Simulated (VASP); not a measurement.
# Mg2Pd (I4/mmm) in VASP: electric field gradients with r2SCAN

Aim: the electric field gradients of Mg2Pd with r2SCAN.

Program: VASP 6.6.1. These are calculated values, not measurements. Logs are shortened: lines on timing, memory, paths and dates and some standing lists are left out, and cuts for length are marked.

**1. The cell of the first run**

Symmetry: I4/mmm, No. 139, tetragonal system. The conventional cell has a = 3.240 Å, b = 3.240 Å, c = 10.080 Å, α = 90.00°, β = 90.00°, γ = 90.00°. Within 3.6 Å of Mg (site symmetry 4mm) lie 5 Pd at 2.73 to 3.56 Å and 9 Mg at 2.97 to 3.24 Å. Within 3.6 Å of Pd (site symmetry 4/mmm) lie 10 Mg at 2.73 to 3.56 Å and 4 Pd at 3.24 Å.

**2. Electric field gradients, r2SCAN**

File POSCAR:

```
Mg2Pd
1.0
   -1.6200259000      1.6200259000      5.0401132800
    1.6200259000     -1.6200259000      5.0401132800
    1.6200259000      1.6200259000     -5.0401132800
Mg Pd
2 1
Direct
    0.6472166100      0.6472166100      0.0000000000
    0.3527833900      0.3527833900      0.0000000000
    0.0000000000      0.0000000000      0.0000000000
```

File INCAR.step1:

```
SYSTEM = Mg2Pd
PREC = Accurate
ENCUT = 520
ISMEAR = -1
SIGMA = 0.05
LREAL = .False.
LASPH = .True.
NELM = 80
NBANDS = 14
GGA = PE
ALGO = Normal
EDIFF = 1E-4
LWAVE = .True.
LCHARG = .False.
```

File INCAR.step2:

```
SYSTEM = Mg2Pd
PREC = Accurate
ENCUT = 520
EDIFF = 1E-8
ISMEAR = -1
SIGMA = 0.05
LREAL = .False.
LASPH = .True.
NELM = 80
ALGO = Normal
ISIF = 2
LWAVE = .False.
LCHARG = .False.
METAGGA = R2SCAN
LMIXTAU = .True.
LEFG = .True.
NBANDS = 14
ISTART = 1
```

File KPOINTS:

```
Automatic mesh
0
Gamma
  13 13 13
  0 0 0
```

Potentials or basis: VASP PAW PBE potentials, release 64 (Mg, Pd).

Started as:

```console
$ cat potpaw_PBE.64/Mg/POTCAR potpaw_PBE.64/Pd/POTCAR > POTCAR
$ cp INCAR.step1 INCAR
$ mpirun -np 1 vasp_std > vasp.out
$ cp INCAR.step2 INCAR
$ mpirun -np 1 vasp_std > vasp.out
```

OUTCAR:

```text
SYSTEM = Mg2Pd
   PREC = Accurate
   ENCUT = 520
   EDIFF = 1E-8
   ISMEAR = -1
   LREAL = .False.
   LASPH = .True.
   NELM = 80
   ISIF = 2
   METAGGA = R2SCAN
   ISTART = 1

 ion  position               nearest neighbor table
   1  0.647  0.647  0.000-   3 2.73   3 2.73   3 2.73   3 2.73   2 2.97   2 3.09   2 3.09   2 3.09
                             2 3.09
   2  0.353  0.353  0.000-   3 2.73   3 2.73   3 2.73   3 2.73   1 2.97   1 3.09   1 3.09   1 3.09
                             1 3.09
   3  0.000  0.000  0.000-   1 2.73   2 2.73   1 2.73   2 2.73   1 2.73   2 2.73   2 2.73   1 2.73

  LATTYP: Found a body centered tetragonal cell.
 ALAT       =     3.2400518000
 C/A-ratio  =     3.1111312973

  Lattice vectors:

 A1 = (  -1.6200259000,   1.6200259000,   5.0401132800)
 A2 = (   1.6200259000,  -1.6200259000,   5.0401132800)
 A3 = (   1.6200259000,   1.6200259000,  -5.0401132800)

Analysis of symmetry for initial positions (statically):
=====================================================================
 Subroutine PRICEL returns:
 Original cell was already a primitive cell.

 Routine SETGRP: Setting up the symmetry group for a
 body centered tetragonal supercell.

 Subroutine GETGRP returns: Found 16 space group operations
 (whereof 16 operations were pure point group operations)
 out of a pool of 16 trial point group operations.

The static configuration has the point symmetry D_4h.

Analysis of symmetry for dynamics (positions and initial velocities):
=====================================================================
 Subroutine PRICEL returns:
 Original cell was already a primitive cell.

 Routine SETGRP: Setting up the symmetry group for a
 body centered tetragonal supercell.

 Subroutine GETGRP returns: Found 16 space group operations
 (whereof 16 operations were pure point group operations)
 out of a pool of 16 trial point group operations.

The dynamic configuration has the point symmetry D_4h.

 Subroutine INISYM returns: Found 16 space group operations
 (whereof 16 operations are pure point group operations),
 and found     1 'primitive' translations

----------------------------------------------------------------------------------------

[... 151 lines left out ...]
      1      -2.6845      2.00000
      2       0.7258      2.00000
      3       1.1822      2.00000
      4       2.4769      2.00000
      5       2.4769      2.00000
      6       2.8618      2.00000
      7       4.0205      2.00000
      8       5.5133      0.00089
      9      12.2702      0.00000
     10      13.2775      0.00000
     11      13.2775      0.00000
     12      14.0616      0.00000
     13      14.0616      0.00000
     14      16.4155      0.00000
[... 377 lines left out ...]
      1       0.6549      2.00000
      2       1.2208      2.00000
      3       1.3276      2.00000
      4       2.0046      2.00000
      5       2.1311      2.00000
      6       2.8429      2.00000
      7       4.3962      2.00000
      8       4.6039      1.99994
      9       7.6990      0.00000
     10      10.8886      0.00000
     11      12.4646      0.00000
     12      13.8038      0.00000
     13      13.9331      0.00000
     14      15.7056      0.00000

 [... further k-points ...]

------------------------ aborting loop because EDIFF is reached ----------------------------------------

  FORCE on cell =-STRESS in cart. coord.  units (eV):
  Direction    XX          YY          ZZ          XY          YZ          ZX
  --------------------------------------------------------------------------------------
  -------------------------------------------------------------------------------------
  Total        0.0497644      0.0497644     -0.1305814      0.0000000      0.0000000      0.0000000
  in kB        1.5069031      1.5069031     -3.9540990      0.0000000      0.0000000      0.0000000
  external PRESSURE =      -0.3134309 kB  Pullay stress =       0.0000000 kB

 VOLUME and BASIS-vectors are now :
 -----------------------------------------------------------------------------
  energy-cutoff  :      520.00
  volume of cell :       52.91
      direct lattice vectors                 reciprocal lattice vectors
    -1.620025900  1.620025900  5.040113280     0.000000000  0.308637041  0.099204119
     1.620025900 -1.620025900  5.040113280     0.308637041  0.000000000  0.099204119
     1.620025900  1.620025900 -5.040113280     0.308637041  0.308637041  0.000000000

 POSITION                                       TOTAL-FORCE (eV/Angst)
 -----------------------------------------------------------------------------------
      0.00000      0.00000      6.52409        -0.000000     -0.000000     -0.057110
      0.00000      0.00000      3.55614         0.000000      0.000000      0.057110
      0.00000      0.00000      0.00000         0.000000      0.000000     -0.000000
 -----------------------------------------------------------------------------------
    total drift:                               -0.000000     -0.000000      0.000000

  FREE ENERGIE OF THE ION-ELECTRON SYSTEM (eV)
  ---------------------------------------------------
  free  energy   TOTEN  =       -32.8257592303 eV

  energy  without entropy=      -32.8187728933  energy(sigma->0) =      -32.82226606

 Electric field gradients (V/A^2)
---------------------------------------------------------------------
 ion       V_xx      V_yy      V_zz      V_xy      V_xz      V_yz
---------------------------------------------------------------------
   1      -1.853    -1.853     3.706    -0.000    -0.000    -0.000
   2      -1.853    -1.853     3.706    -0.000    -0.000    -0.000
   3      -5.383    -5.383    10.767     0.000    -0.000    -0.000
---------------------------------------------------------------------

 Electric field gradients after diagonalization (V/A^2)
 (convention: |V_zz| > |V_xx| > |V_yy|)
----------------------------------------------------------------------
 ion       V_xx      V_yy      V_zz     asymmetry (V_yy - V_xx)/ V_zz
----------------------------------------------------------------------
   1      -1.853    -1.853     3.706       0.000
   2      -1.853    -1.853     3.706       0.000
   3      -5.384    -5.383    10.767       0.000
----------------------------------------------------------------------

           NMR quadrupolar parameters

 Cq : quadrupolar parameter    Cq=e*Q*V_zz/h
 eta: asymmetry parameters     (V_yy - V_xx)/ V_zz
 Q  : nuclear electric quadrupole moment in mb (millibarn)
----------------------------------------------------------------------
 ion       Cq(MHz)       eta       Q (mb)
----------------------------------------------------------------------
   1       0.009       0.000       1.000
   2       0.009       0.000       1.000
   3       0.026       0.000       1.000
----------------------------------------------------------------------
```

OUTCAR.step1:

```text
SYSTEM = Mg2Pd
   PREC = Accurate
   ENCUT = 520
   ISMEAR = -1
   LREAL = .False.
   LASPH = .True.
[... 635 lines left out ...]
      0.00000      0.00000      6.52409        -0.000000     -0.000000      0.043890
      0.00000      0.00000      3.55614        -0.000000     -0.000000     -0.043890
      0.00000      0.00000      0.00000         0.000000      0.000000     -0.000000
 -----------------------------------------------------------------------------------
    total drift:                               -0.000000     -0.000000      0.000000

  FREE ENERGIE OF THE ION-ELECTRON SYSTEM (eV)
  ---------------------------------------------------
  free  energy   TOTEN  =        -9.7819373241 eV

  energy  without entropy=       -9.7746484965  energy(sigma->0) =       -9.77829291
```

Run time: 36 min. Hardware: 1 thread of Intel Xeon 8259CL, shared host; peak memory 0.4 GiB.

What came out:

```yaml
Free_energy: -32.8258 eV
Pressure: 0.0 GPa
Largest_force: 0.057 eV/Å
Band_gap_on_the_k_mesh: zero (bands 7 and 8 overlap by 2.63 eV)
Largest_electric_field_gradient_by_atom: Mg +3.7; Pd +10.8 V/Å²
```

Forces in eV/Å, atoms in the order of the input:
```
Mg   0.000  0.000 -0.057
Mg   0.000  0.000  0.057
Pd   0.000  0.000  0.000
```

Levels at points of the mesh, in eV from the Fermi level:
```tsv
k point	band 3	band 4	band 5	band 6	band 7	band 8	band 9	band 10	band 11	band 12
(0.00, 0.00, 0.00)	-3.95	-2.65	-2.65	-2.27	-1.11	0.39	7.14	8.15	8.15	8.93
```

Electric field gradients, principal values (V/Å²):
| atom | least | middle | greatest (by size) |
| --- | --- | --- | --- |
| 1 Mg | -1.853 | -1.853 | 3.706 |
| 2 Mg | -1.853 | -1.853 | 3.706 |
| 3 Pd | -5.383 | -5.384 | 10.767 |

Caveat: without QUAD_EFG the Cq values of the log hold for a quadrupole moment of 1 mb, not for the nuclei; the PAW data sets were made with another functional, which shifts forces and pressure a little.
